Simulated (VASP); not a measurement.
# Be5Co (F-43m) in VASP: notebook

The runs below take Be5Co through single point, with BLYP, LDA, PBEsol.

Everything below comes from runs of VASP 6.6.1. Logs are shortened: lines on timing, memory, paths and dates and some standing lists are left out, and cuts for length are marked.

### 1 The crystal as given

Symmetry: F-43m, No. 216, cubic system. Conventional cell: a = 5.768 Å, b = 5.768 Å, c = 5.768 Å, α = 90.00°, β = 90.00°, γ = 90.00°. Around Be (site symmetry -43m) lie 12 Be at 2.39 Å and 4 Co at 2.50 Å. Around Be (site symmetry 3m) lie 6 Be at 2.03 to 2.05 Å. Co (site symmetry -43m) is surrounded by 16 Be at 2.39 to 2.50 Å.

The cell comes from a database or a generator and needn't be the stable form of this composition.

### 2 Single point, BLYP, collinear spin, typed start

Input file INCAR:

```
SYSTEM = Be5Co
PREC     = Accurate       ! precision mode
ENCUT    = 520            ! plane-wave cutoff, eV
EDIFF    = 1E-6           ! SCF threshold, eV
ISMEAR   = -1             ! smearing method
SIGMA    = 0.1            ! smearing width, eV
LREAL    = .FALSE.        ! projectors in reciprocal space
LASPH    = .TRUE.         ! aspherical terms in the spheres
NELM     = 150            ! most SCF steps
ALGO     = Normal         ! electronic algorithm
ISIF     = 2              ! what is computed and relaxed
LWAVE    = .FALSE.        ! write WAVECAR
LCHARG   = .TRUE.         ! write CHGCAR
ISPIN    = 2              ! spin polarisation
MAGMOM   = 0 0 0 0 0 2.5  ! initial moments
LORBIT   = 11             ! projections on sites
LMAXMIX  = 4              ! l up to which the mixer works
GGA      = B5             ! functional
ALDAX    = 1.0          
AGGAX    = 1.0          
AGGAC    = 1.0          
ALDAC    = 0.0          
LELF     = .TRUE.         ! ELF
LVHAR    = .TRUE.       
NBANDS   = 22             ! bands
```

Input file KPOINTS:

```
Automatic mesh
0
G
  8 8 8
  0 0 0
```

Input file POSCAR:

```
Be5Co
1.0
    0.0000000000      2.8839260000      2.8839260000
    2.8839260000      0.0000000000      2.8839260000
    2.8839260000      2.8839260000      0.0000000000
Be Co
5 1
Direct
    0.2500000000      0.2500000000      0.2500000000
    0.6255730000      0.6255730000      0.1232820000
    0.6255730000      0.1232820000      0.6255730000
    0.1232820000      0.6255730000      0.6255730000
    0.6255730000      0.6255730000      0.6255730000
    0.0000000000      0.0000000000      0.0000000000
```

Potentials or basis: VASP PAW PBE potentials, release 64 (Be, Co).

Started as:

```
$ cat potpaw_PBE.64/Be/POTCAR potpaw_PBE.64/Co/POTCAR > POTCAR
$ mpirun -np 1 vasp_std > vasp.out
```

OUTCAR:

```text
SYSTEM = Be5Co
   PREC = Accurate
   ENCUT = 520
   EDIFF = 1E-6
   ISMEAR = -1
   LREAL = .FALSE.
   LASPH = .TRUE.
   NELM = 150
   ISIF = 2
   ISPIN = 2
   LORBIT = 11
   GGA = B5

 ion  position               nearest neighbor table
   1  0.250  0.250  0.250-   6 2.50   6 2.50   6 2.50   6 2.50
   2  0.626  0.626  0.123-   3 2.03   4 2.03   5 2.03   5 2.05   3 2.05   4 2.05   6 2.39   6 2.39
                             6 2.39
   3  0.626  0.123  0.626-   2 2.03   4 2.03   5 2.03   2 2.05   5 2.05   4 2.05   6 2.39   6 2.39
                             6 2.39
   4  0.123  0.626  0.626-   2 2.03   3 2.03   5 2.03   5 2.05   2 2.05   3 2.05   6 2.39   6 2.39
                             6 2.39
   5  0.626  0.626  0.626-   2 2.03   3 2.03   4 2.03   2 2.05   3 2.05   4 2.05   6 2.39   6 2.39
                             6 2.39
   6  0.000  0.000  0.000-   2 2.39   3 2.39   4 2.39   5 2.39   5 2.39   5 2.39   3 2.39   4 2.39
                             2 2.39   2 2.39   4 2.39   3 2.39   1 2.50   1 2.50   1 2.50   1 2.50

  LATTYP: Found a face centered cubic cell.
 ALAT       =     5.7678520000

  Lattice vectors:

 A1 = (   0.0000000000,   2.8839260000,   2.8839260000)
 A2 = (   2.8839260000,   0.0000000000,   2.8839260000)
 A3 = (   2.8839260000,   2.8839260000,   0.0000000000)

Analysis of symmetry for initial positions (statically):
=====================================================================
 Subroutine PRICEL returns:
 Original cell was already a primitive cell.

 Routine SETGRP: Setting up the symmetry group for a
 face centered cubic supercell.

 Subroutine GETGRP returns: Found 24 space group operations
 (whereof 24 operations were pure point group operations)
 out of a pool of 48 trial point group operations.

The static configuration has the point symmetry T_d .

Analysis of symmetry for dynamics (positions and initial velocities):
=====================================================================
 Subroutine PRICEL returns:
 Original cell was already a primitive cell.

 Routine SETGRP: Setting up the symmetry group for a
 face centered cubic supercell.

 Subroutine GETGRP returns: Found 24 space group operations
 (whereof 24 operations were pure point group operations)
 out of a pool of 48 trial point group operations.

The dynamic configuration has the point symmetry T_d .

Analysis of structural, dynamic, and magnetic symmetry:
=====================================================================
 Subroutine PRICEL returns:
 Original cell was already a primitive cell.

 Routine SETGRP: Setting up the symmetry group for a
 face centered cubic supercell.

 Subroutine GETGRP returns: Found 24 space group operations
 (whereof 24 operations were pure point group operations)
 out of a pool of 48 trial point group operations.

The overall configuration has the point symmetry T_d .

 Subroutine INISYM returns: Found 24 space group operations
 (whereof 24 operations are pure point group operations),
 and found     1 'primitive' translations

----------------------------------------------------------------------------------------

                                     Primitive cell

  volume of cell :      47.9714

  direct lattice vectors                    reciprocal lattice vectors
     0.000000000  2.883926000  2.883926000    -0.173374768  0.173374768  0.173374768
     2.883926000  0.000000000  2.883926000     0.173374768 -0.173374768  0.173374768
     2.883926000  2.883926000  0.000000000     0.173374768  0.173374768 -0.173374768

  length of vectors
     4.078487262  4.078487262  4.078487262     0.300293906  0.300293906  0.300293906

  position of ions in fractional coordinates (direct lattice)
     0.250000000  0.250000000  0.250000000
     0.625573000  0.625573000  0.123282000
     0.625573000  0.123282000  0.625573000
     0.123282000  0.625573000  0.625573000
     0.625573000  0.625573000  0.625573000
     0.000000000  0.000000000  0.000000000

  ion indices of the primitive-cell ions
   primitive index   ion index
                 1           1
                 2           2
                 3           3
[... 37 lines left out ...]
  0.125000  0.125000  0.000000      6.000000
[... 16 lines left out ...]
  0.500000  0.250000  0.125000     48.000000
 -0.375000  0.250000  0.125000     24.000000
 [... further k-points ...]
   k-points           NKPTS =     29   k-points in BZ     NKDIM =     29   number of bands    NBANDS=     22
   number of dos      NEDOS =    301   number of ions     NIONS =      6
   total plane-waves  NPLWV =  27000
   dimension x,y,z NGX =    30 NGY =   30 NGZ =   30
   dimension x,y,z NGXF=    60 NGYF=   60 NGZF=   60
   ions per type =               5   1
   NGX,Y,Z   is equivalent  to a cutoff of  12.23, 12.23, 12.23 a.u.
   NGXF,Y,Z  is equivalent  to a cutoff of  24.46, 24.46, 24.46 a.u.
 SYSTEM =  Be5Co
   PREC   = accura    normal or accurate (medium, high low for compatibility)
   ISTART =      0    job   : 0-new  1-cont  2-samecut
   ICHARG =      2    charge: 1-file 2-atom 10-const
   ISPIN  =      2    spin polarized calculation?
   LNONCOLLINEAR =      F non collinear calculations
   LSORBIT =      F    spin-orbit coupling
   LASPH  =      T    aspherical Exc in radial PAW
   ENCUT  =  520.0 eV  38.22 Ry    6.18 a.u.   7.58  7.58  7.58*2*pi/ulx,y,z
   NELM   =    150;   NELMIN=  2; NELMDL= -5     # of ELM steps
   EDIFF  = 0.1E-05   stopping-criterion for ELM
   LREAL  =      F    real-space projection
   EDIFFG = 0.1E-04   stopping-criterion for IOM
   NSW    =      0    number of steps for IOM
   IBRION =     -1    ionic relax: 0-MD 1-quasi-New 2-CG
   NFREE  =      0    steps in history (QN), initial steepest desc. (CG)
   ISIF   =      2    stress and relaxation
   ISYM   =      2    0-nonsym 1-usesym 2-fastsym
   POTIM  = 0.5000    time-step for ionic-motion
   TEBEG  =    0.0;   TEEND  =   0.0 temperature during run
   PSTRESS=    0.0 pullay stress
   NELECT =      19.0000    total number of electrons
   NUPDOWN=      -1.0000    fix difference up-down
   EMIN   =  10.00;   EMAX   =-10.00  energy-range for DOS
   EFERMI =   0.00;   METHOD = LEGACY
   ISMEAR =    -1;   SIGMA  =   0.10  broadening in eV -4-tet -1-fermi 0-gaus
   EFERMI_NEDOS =   21; number of points for ismear=-14 and -15
   IALGO  =     38    algorithm
   IMIX   =      4    mixing-type and parameters
     AMIX     =   0.40;   BMIX     =  1.00
     AMIX_MAG =   1.60;   BMIX_MAG =  1.00
  volume/ion in A,a.u.               =       8.00        53.95
  Fermi-wavevector in a.u.,A,eV,Ry     =   1.202261  2.271943 19.666274  1.445430
  Thomas-Fermi vector in A             =   2.338047
   LORBIT       =     11    0 simple, 1 ext, 2 COOP (PROOUT), +10 PAW based schemes
   GGA     = B5    functional components
   LHFCALC =     F    Hartree Fock is set to
   AEXX    =    0.0000 exact exchange contribution
   IVDW    =     0    specifies the selected vdW correction
   LEPSILON=     F    determine dielectric tensor
   LRPA    =     F    only Hartree local field effects (RPA)
 spin polarized calculation
  energy-cutoff  :      520.00
  volume of cell :       47.97
 maximum number of plane-waves:      1308
   NGX = 15   NGY = 15   NGZ = 15

 number of electron      18.9999991 magnetization       0.0057727

 number of electron      18.9999991 magnetization      -0.0003291

 Free energy of the ion-electron system (eV)
  ---------------------------------------------------
  ext. energy  EPLUGINS =         0.00000000
  ---------------------------------------------------
  free energy    TOTEN  =       -22.83638783 eV

  energy without entropy =      -22.75413738  energy(sigma->0) =      -22.79526260

 E-fermi :   7.5306     XC(G=0): -10.8283

 val. band max:        7.5262065372   @ k =   0.2500   0.1250   0.0000
 cond. band min:       7.6147169424   @ k =  -0.2500   0.2500   0.0000
 fundamental gap:      0.0885104052
 Fermi energy:         7.5306340050

 spin component 1

 k-point     1 :       0.0000    0.0000    0.0000
  band No.  band energies     occupation
      1      -2.4250      1.00000
      2       4.3138      1.00000
      3       4.5854      1.00000
      4       4.5854      1.00000
      5       4.5854      1.00000
      6       5.7496      1.00000
[... 565 lines left out ...]
     20      20.4027      0.00000
     21      21.1180      0.00000

 [... further k-points ...]

 spin component 2

 k-point     1 :       0.0000    0.0000    0.0000
  band No.  band energies     occupation
      1      -2.4251      1.00000
      2       4.3137      1.00000
      3       4.5852      1.00000
      4       4.5852      1.00000
      5       4.5852      1.00000
      6       5.7498      1.00000
[... 565 lines left out ...]
     20      20.4028      0.00000
     21      21.1181      0.00000

 [... further k-points ...]

 [bands above 21 left out]

------------------------ aborting loop because EDIFF is reached ----------------------------------------

  FORCE on cell =-STRESS in cart. coord.  units (eV):
  Direction    XX          YY          ZZ          XY          YZ          ZX
  --------------------------------------------------------------------------------------
  -------------------------------------------------------------------------------------
  Total        0.9323780      0.9323780      0.9323780     -0.0000000      0.0000000     -0.0000000
  in kB       31.1401180     31.1401180     31.1401180     -0.0000000      0.0000000     -0.0000000
  external PRESSURE =      31.1401180 kB  Pullay stress =       0.0000000 kB

 VOLUME and BASIS-vectors are now :
 -----------------------------------------------------------------------------
  energy-cutoff  :      520.00
  volume of cell :       47.97
      direct lattice vectors                 reciprocal lattice vectors
     0.000000000  2.883926000  2.883926000    -0.173374768  0.173374768  0.173374768
     2.883926000  0.000000000  2.883926000     0.173374768 -0.173374768  0.173374768
     2.883926000  2.883926000  0.000000000     0.173374768  0.173374768 -0.173374768

 POSITION                                       TOTAL-FORCE (eV/Angst)
 -----------------------------------------------------------------------------------
      1.44196      1.44196      1.44196        -0.000000     -0.000000      0.000000
      2.15964      2.15964      3.60821         0.023446      0.023446     -0.023446
      2.15964      3.60821      2.15964         0.023446     -0.023446      0.023446
      3.60821      2.15964      2.15964        -0.023446      0.023446      0.023446
      3.60821      3.60821      3.60821        -0.023446     -0.023446     -0.023446
      0.00000      0.00000      0.00000        -0.000000     -0.000000      0.000000
 -----------------------------------------------------------------------------------
    total drift:                                0.000109      0.000109      0.000109

  FREE ENERGIE OF THE ION-ELECTRON SYSTEM (eV)
  ---------------------------------------------------
  free  energy   TOTEN  =       -22.8363878275 eV

  energy  without entropy=      -22.7541373800  energy(sigma->0) =      -22.79526260

 total charge

# of ion       s       p       d       tot
------------------------------------------
    1        0.356   0.624   0.000   0.980
    2        0.460   0.842   0.000   1.302
    3        0.460   0.842   0.000   1.302
    4        0.460   0.842   0.000   1.302
    5        0.460   0.842   0.000   1.302
    6        0.438   0.543   7.436   8.417
--------------------------------------------------
tot          2.634   4.536   7.436  14.606

 magnetization (x)

# of ion       s       p       d       tot
------------------------------------------
    1        0.000  -0.000   0.000  -0.000
    2        0.000   0.000   0.000   0.000
    3        0.000   0.000   0.000   0.000
    4        0.000   0.000   0.000   0.000
    5        0.000   0.000   0.000   0.000
    6       -0.000   0.000  -0.000  -0.000
--------------------------------------------------
tot          0.000   0.000  -0.000  -0.000
```

Run time: 2.9 min. Hardware: 1 thread of AMD EPYC 7R43 (Zen 3), shared host; peak memory 0.17 GiB.

What came out:

| Property | Result |
| --- | --- |
| Free energy | -22.8364 eV |
| Pressure | 3.1 GPa |
| Largest force | 0.041 eV/Å |
| Band gap on the k mesh | none (metal or under the smearing width) |
| Net moment | 0.00 μB per cell |
| Valence electrons inside the program's atomic spheres | Be 0.98, 1.30; Co 8.42 |

Forces on the atoms (eV/Å):
```
Be   0.000  0.000  0.000
Be   0.023  0.023 -0.023
Be   0.023 -0.023  0.023
Be  -0.023  0.023  0.023
Be  -0.023 -0.023 -0.023
Co   0.000  0.000  0.000
```

Levels at points of the mesh, in eV from the Fermi level:
Spin up:
```
           k point  band 8  band 9  band 10  band 11  band 12  band 13
(0.00, 0.00, 0.00)    0.88    0.88     0.88     3.88     3.88     3.88
(0.50, 0.00, 0.00)   -0.80   -0.50    -0.50     2.82     2.82     4.43
(0.50, 0.50, 0.00)   -0.97   -0.97    -0.14     1.06     7.11     7.56
```
Spin down:
| k point | band 7 | band 8 | band 9 | band 10 | band 11 | band 12 | band 13 | band 14 |
| --- | --- | --- | --- | --- | --- | --- | --- | --- |
| (0.00, 0.00, 0.00) | -1.78 | 0.88 | 0.88 | 0.88 | 3.88 | 3.88 | 3.88 | 4.55 |
| (0.50, 0.00, 0.00) | -1.30 | -0.80 | -0.50 | -0.50 | 2.82 | 2.82 | 4.43 | 6.99 |
| (0.50, 0.50, 0.00) | -1.17 | -0.97 | -0.97 | -0.14 | 1.06 | 7.11 | 7.56 | 7.56 |

Caveat: the starting moments collapsed, and a magnetic state may lie lower; the PAW data sets were made with another functional, which shifts forces and pressure a little.

### 3 Single point, LDA, collinear spin, typed start

Input file INCAR:

```
PREC = Accurate
ENCUT = 520
EDIFF = 1E-6
ISMEAR = -1
SIGMA = 0.1
LREAL = False
LASPH = True
NELM = 150
ALGO = Normal
ISIF = 2
LWAVE = False
LCHARG = True
ISPIN = 2
MAGMOM = 0 0 0 0 0 2.5
LORBIT = 11
LMAXMIX = 4
GGA = CA
LELF = True
LVHAR = True
NBANDS = 22
```

Input file KPOINTS:

```
Automatic mesh
0
Gamma
  8 8 8
```

POSCAR is that of step 2.

Potentials or basis: VASP PAW LDA potentials, release 64 (Be, Co).

Started as:

```
$ cat potpaw_LDA.64/Be/POTCAR potpaw_LDA.64/Co/POTCAR > POTCAR
$ mpirun -np 1 vasp_std > vasp.out
```

OUTCAR:

```text
PREC = Accurate
   ENCUT = 520
   EDIFF = 1E-6
   ISMEAR = -1
   LREAL = False
   LASPH = True
   NELM = 150
   ISIF = 2
   ISPIN = 2
   LORBIT = 11
   GGA = CA

 ion  position               nearest neighbor table
   1  0.250  0.250  0.250-   6 2.50   6 2.50   6 2.50   6 2.50
   2  0.626  0.626  0.123-   3 2.03   4 2.03   5 2.03   5 2.05   3 2.05   4 2.05   6 2.39   6 2.39
                             6 2.39
   3  0.626  0.123  0.626-   2 2.03   4 2.03   5 2.03   2 2.05   5 2.05   4 2.05   6 2.39   6 2.39
                             6 2.39
   4  0.123  0.626  0.626-   2 2.03   3 2.03   5 2.03   5 2.05   2 2.05   3 2.05   6 2.39   6 2.39
                             6 2.39
   5  0.626  0.626  0.626-   2 2.03   3 2.03   4 2.03   2 2.05   3 2.05   4 2.05   6 2.39   6 2.39
                             6 2.39
   6  0.000  0.000  0.000-   2 2.39   3 2.39   4 2.39   5 2.39   5 2.39   5 2.39   3 2.39   4 2.39
[... 1398 lines left out ...]
      2.15964      2.15964      3.60821        -0.016118     -0.016118      0.016118
      2.15964      3.60821      2.15964        -0.016118      0.016118     -0.016118
      3.60821      2.15964      2.15964         0.016118     -0.016118     -0.016118
      3.60821      3.60821      3.60821         0.016118      0.016118      0.016118
      0.00000      0.00000      0.00000        -0.000000      0.000000      0.000000
 -----------------------------------------------------------------------------------
    total drift:                                0.000085      0.000085      0.000085

  FREE ENERGIE OF THE ION-ELECTRON SYSTEM (eV)
  ---------------------------------------------------
  free  energy   TOTEN  =       -30.4281703772 eV

  energy  without entropy=      -30.3451986099  energy(sigma->0) =      -30.38668449

 total charge

# of ion       s       p       d       tot
------------------------------------------
    1        0.353   0.629   0.000   0.981
    2        0.456   0.846   0.000   1.302
    3        0.456   0.846   0.000   1.302
    4        0.456   0.846   0.000   1.302
    5        0.456   0.846   0.000   1.302
    6        0.445   0.556   7.417   8.417
--------------------------------------------------
tot          2.621   4.567   7.417  14.605

 magnetization (x)

# of ion       s       p       d       tot
------------------------------------------
    1        0.000  -0.000   0.000  -0.000
    2       -0.000   0.000   0.000  -0.000
    3       -0.000   0.000   0.000  -0.000
    4       -0.000   0.000   0.000  -0.000
    5       -0.000   0.000   0.000  -0.000
    6        0.000   0.000   0.000   0.000
--------------------------------------------------
tot          0.000   0.000   0.000   0.000
```

OSZICAR:

```text
N       E                     dE             d eps       ncg     rms          rms(c)
DAV:   1     0.562001381100E+02    0.56200E+02   -0.72219E+03  2552   0.800E+02
DAV:   2    -0.335951217738E+02   -0.89795E+02   -0.81098E+02  2744   0.183E+02
DAV:   3    -0.383015920721E+02   -0.47065E+01   -0.45753E+01  3242   0.441E+01
DAV:   4    -0.383632720399E+02   -0.61680E-01   -0.61554E-01  3086   0.454E+00
DAV:   5    -0.383648256544E+02   -0.15536E-02   -0.15534E-02  3326   0.802E-01    0.276E+01
DAV:   6    -0.718839263621E+02   -0.33519E+02   -0.17792E+02  2980   0.199E+02    0.785E+01
DAV:   7    -0.356867165777E+02    0.36197E+02   -0.46180E+01  3220   0.705E+01    0.181E+01
DAV:   8    -0.303694138644E+02    0.53173E+01   -0.75057E+00  3352   0.575E+01    0.660E+00
DAV:   9    -0.305165506080E+02   -0.14714E+00   -0.92370E-01  3082   0.692E+00    0.481E+00
DAV:  10    -0.304366737620E+02    0.79877E-01   -0.82748E-02  3722   0.427E+00    0.167E+00
DAV:  11    -0.304297419314E+02    0.69318E-02   -0.11393E-02  3936   0.121E+00    0.809E-01
DAV:  12    -0.304285614307E+02    0.11805E-02   -0.13755E-03  3816   0.436E-01    0.376E-01
DAV:  13    -0.304282044447E+02    0.35699E-03   -0.52190E-04  3140   0.329E-01    0.110E-01
DAV:  14    -0.304281749255E+02    0.29519E-04   -0.62690E-05  3872   0.809E-02    0.361E-02
DAV:  15    -0.304281711899E+02    0.37356E-05   -0.53118E-06  2744   0.295E-02    0.190E-02
DAV:  16    -0.304281703772E+02    0.81271E-06   -0.17357E-06  1686   0.174E-02
   1 F= -.30428170E+02 E0= -.30386684E+02  d E =-.829718E-01  mag=     0.0000
```

stdout:

```text
POSCAR found type information on POSCAR BeCo
 POSCAR found :  2 types and       6 ions
 scaLAPACK will be used
 LDA part: xc-table for (Slater(with rela. corr.)+CA(PZ))
 , standard interpolation
 POSCAR, INCAR and KPOINTS ok, starting setup
 FFT: planning ... GRIDC
 FFT: planning ... GRID_SOFT
 FFT: planning ... GRID
 WAVECAR not read
 entering main loop
```

Run time: 1.7 min. Hardware: 1 thread of AMD EPYC 7R43 (Zen 3), shared host; peak memory 0.15 GiB.

Results:

```yaml
Free_energy: -30.4282 eV
Pressure: -6.5 GPa
Largest_force: 0.028 eV/Å
Band_gap_on_the_k_mesh: none (metal or under the smearing width)
Net_moment: 0.00 μB per cell
Valence_electrons_inside_the_program's_atomic_spheres: Be 0.98, 1.30; Co 8.42
```

Forces on the atoms (eV/Å):
```
Be   0.000  0.000  0.000
Be  -0.016 -0.016  0.016
Be  -0.016  0.016 -0.016
Be   0.016 -0.016 -0.016
Be   0.016  0.016  0.016
Co   0.000  0.000  0.000
```

Caveat: the starting moments collapsed, and a magnetic state may lie lower.

[end of part 1 of 2]
